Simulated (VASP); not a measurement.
# TaSe2 in VASP: notebook

The runs below take TaSe2 through relaxation of cell and atoms, with LDA, PBE+D3(BJ).

Program: VASP 6.6.1. These are calculated values, not measurements. Logs are shortened: lines on timing, memory, paths and dates and some standing lists are left out, and cuts for length are marked.

### 1 The structure

The cell holds a slab with vacuum, 3 atoms: a = 3.474 Å, b = 3.474 Å, c = 21.331 Å, α = 90.00°, β = 90.00°, γ = 120.00°.

### 2 Relaxation of cell and atoms, LDA, collinear spin, ferromagnetic start

File INCAR:

```
PREC = Accurate
ENCUT = 600
EDIFF = 1E-6
ISMEAR = 0
SIGMA = 0.03
LREAL = F
LASPH = T
NELM = 150
ALGO = Normal
ISIF = 3
LWAVE = F
LCHARG = F
ISPIN = 2
MAGMOM = 0 0 1
LORBIT = 11
LMAXMIX = 4
IBRION = 2
NSW = 90
EDIFFG = -0.01
AMIX = 0.2
BMIX = 1E-4
AMIX_MAG = 0.8
BMIX_MAG = 1E-4
LATTICE_CONSTRAINTS = .TRUE. .TRUE. .FALSE.
```

File KPOINTS:

```
regular mesh
0
Gamma
  12 12 1
```

File POSCAR:

```
TaSe2
1.0
    3.4741009300      0.0000000000      0.0000000000
   -1.7370504600      3.0086596600      0.0000000000
    0.0000000000      0.0000000000     21.3311946100
Se Ta
2 1
Direct
    0.3333333300      0.6666666600      0.4219173000
    0.3333333300      0.6666666600      0.5780827000
    0.6666666700      0.3333333400      0.5000000000
```

Potentials or basis: VASP PAW LDA potentials, release 64 (Se, Ta_pv).

Started as:

```
cat potpaw_LDA.64/Se/POTCAR potpaw_LDA.64/Ta_pv/POTCAR > POTCAR
mpirun -np 1 vasp_std > vasp.out
```

OUTCAR:

```text
PREC = Accurate
   ENCUT = 600
   EDIFF = 1E-6
   ISMEAR = 0
   LREAL = F
   LASPH = T
   NELM = 150
   ISIF = 3
   ISPIN = 2
   LORBIT = 11
   IBRION = 2
   NSW = 90
   EDIFFG = -0.01
   AMIX = 0.2
   AMIX_MAG = 0.8

 ion  position               nearest neighbor table
   1  0.333  0.667  0.422-   3 2.61   3 2.61   3 2.61
   2  0.333  0.667  0.578-   3 2.61   3 2.61   3 2.61
   3  0.667  0.333  0.500-   1 2.61   2 2.61   1 2.61   2 2.61   1 2.61   2 2.61

  LATTYP: Found a hexagonal cell.
 ALAT       =     3.4741009300
 C/A-ratio  =     6.1400618577

  Lattice vectors:

 A1 = (   3.4741009300,   0.0000000000,   0.0000000000)
 A2 = (  -1.7370504600,   3.0086596600,   0.0000000000)
 A3 = (   0.0000000000,   0.0000000000,  21.3311946100)

Analysis of symmetry for initial positions (statically):
=====================================================================
 Subroutine PRICEL returns:
 Original cell was already a primitive cell.

 Routine SETGRP: Setting up the symmetry group for a
 hexagonal supercell.

 Subroutine GETGRP returns: Found 12 space group operations
 (whereof 12 operations were pure point group operations)
 out of a pool of 24 trial point group operations.

The static configuration has the point symmetry D_3h.

Analysis of symmetry for dynamics (positions and initial velocities):
=====================================================================
 Subroutine PRICEL returns:
 Original cell was already a primitive cell.

 Routine SETGRP: Setting up the symmetry group for a
 hexagonal supercell.

 Subroutine GETGRP returns: Found 12 space group operations
 (whereof 12 operations were pure point group operations)
 out of a pool of 24 trial point group operations.

The dynamic configuration has the point symmetry D_3h.

Analysis of structural, dynamic, and magnetic symmetry:
=====================================================================
 Subroutine PRICEL returns:
 Original cell was already a primitive cell.

 Routine SETGRP: Setting up the symmetry group for a
 hexagonal supercell.

 Subroutine GETGRP returns: Found 12 space group operations
 (whereof 12 operations were pure point group operations)
 out of a pool of 24 trial point group operations.

The overall configuration has the point symmetry D_3h.

 Subroutine INISYM returns: Found 12 space group operations
 (whereof 12 operations are pure point group operations),
 and found     1 'primitive' translations

----------------------------------------------------------------------------------------

                                     Primitive cell

  volume of cell :     222.9619

  direct lattice vectors                    reciprocal lattice vectors
     3.474100930  0.000000000  0.000000000     0.287844257  0.166186959  0.000000000
    -1.737050460  3.008659660  0.000000000     0.000000000  0.332373918  0.000000000
     0.000000000  0.000000000 21.331194610     0.000000000  0.000000000  0.046879700

  length of vectors
     3.474100930  3.474100927 21.331194610     0.332373918  0.332373918  0.046879700

  position of ions in fractional coordinates (direct lattice)
     0.333333330  0.666666660  0.421917300
     0.333333330  0.666666660  0.578082700
     0.666666670  0.333333340  0.500000000

  ion indices of the primitive-cell ions
   primitive index   ion index
                 1           1
                 2           2
                 3           3

----------------------------------------------------------------------------------------

 KPOINTS: regular mesh

Automatic generation of k-mesh.
 Grid dimensions read from file:
 generate k-points for:   12   12    1

 Generating k-lattice:

  Cartesian coordinates                     Fractional coordinates (reciprocal lattice)
     0.023987021  0.013848913  0.000000000     0.083333333  0.000000000  0.000000000
     0.000000000  0.027697827  0.000000000     0.000000000  0.083333333  0.000000000
     0.000000000  0.000000000  0.046879700     0.000000000  0.000000000  1.000000000

  Length of vectors
     0.027697826  0.027697827  0.046879700

  Shift w.r.t. Gamma in fractional coordinates (k-lattice)
     0.000000000  0.000000000  0.000000000

 Subroutine IBZKPT returns following result:
 ===========================================

 Found     19 irreducible k-points:

 Following reciprocal coordinates:
            Coordinates               Weight
  0.000000  0.000000  0.000000      1.000000
  0.083333 -0.000000  0.000000      6.000000
  0.166667 -0.000000  0.000000      6.000000
  0.250000 -0.000000  0.000000      6.000000
  0.333333 -0.000000  0.000000      6.000000
  0.416667 -0.000000  0.000000      6.000000
[... 11 lines left out ...]
  0.333333  0.250000  0.000000     12.000000
  0.333333  0.333333  0.000000      2.000000
   k-points           NKPTS =     19   k-points in BZ     NKDIM =     19   number of bands    NBANDS=     16
   number of dos      NEDOS =    301   number of ions     NIONS =      3
   total plane-waves  NPLWV = 141120
   dimension x,y,z NGX =    28 NGY =   28 NGZ =  180
   dimension x,y,z NGXF=    56 NGYF=   56 NGZF=  360
   ions per type =               2   1
   NGX,Y,Z   is equivalent  to a cutoff of  13.40, 13.40, 14.03 a.u.
   NGXF,Y,Z  is equivalent  to a cutoff of  26.80, 26.80, 28.06 a.u.
 SYSTEM =  unknown system
   PREC   = accura    normal or accurate (medium, high low for compatibility)
   ISTART =      0    job   : 0-new  1-cont  2-samecut
   ICHARG =      2    charge: 1-file 2-atom 10-const
   ISPIN  =      2    spin polarized calculation?
   LNONCOLLINEAR =      F non collinear calculations
   LSORBIT =      F    spin-orbit coupling
   LASPH  =      T    aspherical Exc in radial PAW
   ENCUT  =  600.0 eV  44.10 Ry    6.64 a.u.   6.94  6.94 42.60*2*pi/ulx,y,z
   NELM   =    150;   NELMIN=  2; NELMDL= -5     # of ELM steps
   EDIFF  = 0.1E-05   stopping-criterion for ELM
   LREAL  =      F    real-space projection
   EDIFFG = -.1E-01   stopping-criterion for IOM
   NSW    =     90    number of steps for IOM
   IBRION =      2    ionic relax: 0-MD 1-quasi-New 2-CG
   NFREE  =      1    steps in history (QN), initial steepest desc. (CG)
   ISIF   =      3    stress and relaxation
   ISYM   =      2    0-nonsym 1-usesym 2-fastsym
   POTIM  = 0.5000    time-step for ionic-motion
   TEBEG  =    0.0;   TEEND  =   0.0 temperature during run
   PSTRESS=    0.0 pullay stress
   NELECT =      23.0000    total number of electrons
   NUPDOWN=      -1.0000    fix difference up-down
   EMIN   =  10.00;   EMAX   =-10.00  energy-range for DOS
   EFERMI =   0.00;   METHOD = LEGACY
   ISMEAR =     0;   SIGMA  =   0.03  broadening in eV -4-tet -1-fermi 0-gaus
   EFERMI_NEDOS =   21; number of points for ismear=-14 and -15
   IALGO  =     38    algorithm
   IMIX   =      4    mixing-type and parameters
     AMIX     =   0.20;   BMIX     =  0.00
     AMIX_MAG =   0.80;   BMIX_MAG =  0.00
  volume/ion in A,a.u.               =      74.32       501.54
  Fermi-wavevector in a.u.,A,eV,Ry     =   0.767787  1.450906  8.020584  0.589496
  Thomas-Fermi vector in A             =   1.868419
   LORBIT       =     11    0 simple, 1 ext, 2 COOP (PROOUT), +10 PAW based schemes
   GGA     = CA    functional components
   LHFCALC =     F    Hartree Fock is set to
   AEXX    =    0.0000 exact exchange contribution
   IVDW    =     0    specifies the selected vdW correction
   LEPSILON=     F    determine dielectric tensor
   LRPA    =     F    only Hartree local field effects (RPA)
 conjugate gradient relaxation of ions
 spin polarized calculation
 Gauss-broadening in eV      SIGMA  =   0.03
  energy-cutoff  :      600.00
  volume of cell :      222.96
 maximum number of plane-waves:      7466
 NGX is ok and might be reduce to    28
   NGX = 13   NGY = 13   NGZ = 85

--------------------------------------- Ionic step        1  -------------------------------------------

 number of electron      22.9999998 magnetization       0.0189623

 number of electron      22.9999998 magnetization      -0.0003230

 Free energy of the ion-electron system (eV)
  ---------------------------------------------------
  ext. energy  EPLUGINS =         0.00000000
  ---------------------------------------------------
  free energy    TOTEN  =       -23.43155053 eV

  energy without entropy =      -23.43004020  energy(sigma->0) =      -23.43079536

------------------------ aborting loop because EDIFF is reached ----------------------------------------

  FORCE on cell =-STRESS in cart. coord.  units (eV):
  Direction    XX          YY          ZZ          XY          YZ          ZX
  --------------------------------------------------------------------------------------
  -------------------------------------------------------------------------------------
  Total       -2.4116763     -2.4116763     -1.5252082     -0.0000000      0.0000000     -0.0000000
  in kB      -17.3300145    -17.3300145    -10.9599621     -0.0000000      0.0000000     -0.0000000
  external PRESSURE =     -15.2066637 kB  Pullay stress =       0.0000000 kB
[... 96 lines left out ...]
  FREE ENERGIE OF THE ION-ELECTRON SYSTEM (eV)
  ---------------------------------------------------
  free  energy   TOTEN  =       -23.4866790445 eV

  energy  without entropy=      -23.4851498018  energy(sigma->0) =      -23.48591442

[... ionic steps 4 to 7 ...]

--------------------------------------- Ionic step        8  -------------------------------------------

 number of electron      22.9999999 magnetization       0.0000000

------------------------ aborting loop because EDIFF is reached ----------------------------------------
[... 69 lines left out ...]
--------------------------------------- Ionic step       10  -------------------------------------------

 number of electron      22.9999999 magnetization      -0.0000000

 Free energy of the ion-electron system (eV)
  ---------------------------------------------------
  ext. energy  EPLUGINS =         0.00000000
  ---------------------------------------------------
  free energy    TOTEN  =       -23.48722335 eV

  energy without entropy =      -23.48571089  energy(sigma->0) =      -23.48646712

 E-fermi :  -2.7253     XC(G=0):  -3.6862

 val. band max:       -2.7475675342   @ k =   0.2500   0.1667   0.0000
 cond. band min:      -2.5851119536   @ k =   0.3333   0.1667   0.0000
 fundamental gap:      0.1624555806
 Fermi energy:        -2.7252887781

 spin component 1

 k-point     1 :       0.0000    0.0000    0.0000
  band No.  band energies     occupation
      1     -36.9862      1.00000
      2     -36.8830      1.00000
      3     -36.8830      1.00000
      4     -16.8686      1.00000
      5     -15.5776      1.00000
      6      -8.2403      1.00000
[... 337 lines left out ...]
      2     -37.0409      1.00000
      3     -36.9278      1.00000
      4     -14.8927      1.00000
      5     -14.7506      1.00000
      6      -7.4342      1.00000
[... 8 lines left out ...]
     15       1.6805      0.00000
     16       2.9058      0.00000
 Fermi energy:        -2.7252887781

 spin component 2

 k-point     1 :       0.0000    0.0000    0.0000
  band No.  band energies     occupation
      1     -36.9862      1.00000
      2     -36.8830      1.00000
      3     -36.8830      1.00000
      4     -16.8686      1.00000
      5     -15.5776      1.00000
      6      -8.2403      1.00000
[... 380 lines left out ...]
  FREE ENERGIE OF THE ION-ELECTRON SYSTEM (eV)
  ---------------------------------------------------
  free  energy   TOTEN  =       -23.4872233483 eV

  energy  without entropy=      -23.4857108899  energy(sigma->0) =      -23.48646712

 reached required accuracy - stopping structural energy minimisation

 total charge

# of ion       s       p       d       tot
------------------------------------------
    1        1.473   2.388   0.056   3.917
    2        1.473   2.388   0.056   3.917
    3        0.295   6.193   2.361   8.849
--------------------------------------------------
tot          3.240  10.969   2.474  16.683

 magnetization (x)

# of ion       s       p       d       tot
------------------------------------------
    1       -0.000   0.000   0.000   0.000
    2       -0.000   0.000   0.000   0.000
    3       -0.000  -0.000  -0.000  -0.000
--------------------------------------------------
tot         -0.000   0.000  -0.000  -0.000
```

Wall time 13 min (1 thread of Intel Xeon Platinum 8259CL at 2.50GHz (Skylake/Cascade Lake), shared host); peak memory 0.42 GiB.

What came out:

* Free energy: -23.4872 eV
* Relaxed volume: 71.17 Å³/atom
* Relaxed cell: a = 3.400 Å, b = 3.400 Å, c = 21.331 Å, α = 90.00°, β = 90.00°, γ = 120.00°
* Space group after relaxing (to 0.05 Å): P-6m2 (No. 187)
* Energy gained by relaxing: 18.6 meV/atom
* Ionic steps: 10
* Band gap on the k mesh: none (metal or under the smearing width)
* Net moment: 0.00 μB per cell
* Valence electrons inside the program's atomic spheres: Se 3.92; Ta 8.85

The path:
```tsv
step	energy change (eV)	largest force (eV/Å)	pressure (GPa)	volume (Å³)
1	0.0000	0.4546	-1.52	222.96
2	-0.0018	0.6481	1.83	206.00
3	-0.0551	0.0741	0.03	214.17
4	-0.0551	0.0857	0.06	213.99
5	-0.0556	0.0411	0.04	213.66
6	-0.0557	0.0018	0.02	213.36
7	-0.0557	0.0069	0.03	213.40
8	-0.0557	0.0092	0.03	213.42
9	-0.0556	0.0160	-0.05	213.75
10	-0.0557	0.0015	0.00	213.52
```

Final structure:
```
Se Ta
1.0
     3.39976    0.00000    0.00000
    -1.69988    2.94428    0.00000
     0.00000    0.00000   21.33119
Se Ta
2 1
Direct
  0.33333 0.66667 0.42217
  0.33333 0.66667 0.57783
  0.66667 0.33333 0.50000
```

The run has no spin-orbit coupling, so splittings on Ta are missing.

[end of part 1 of 3]
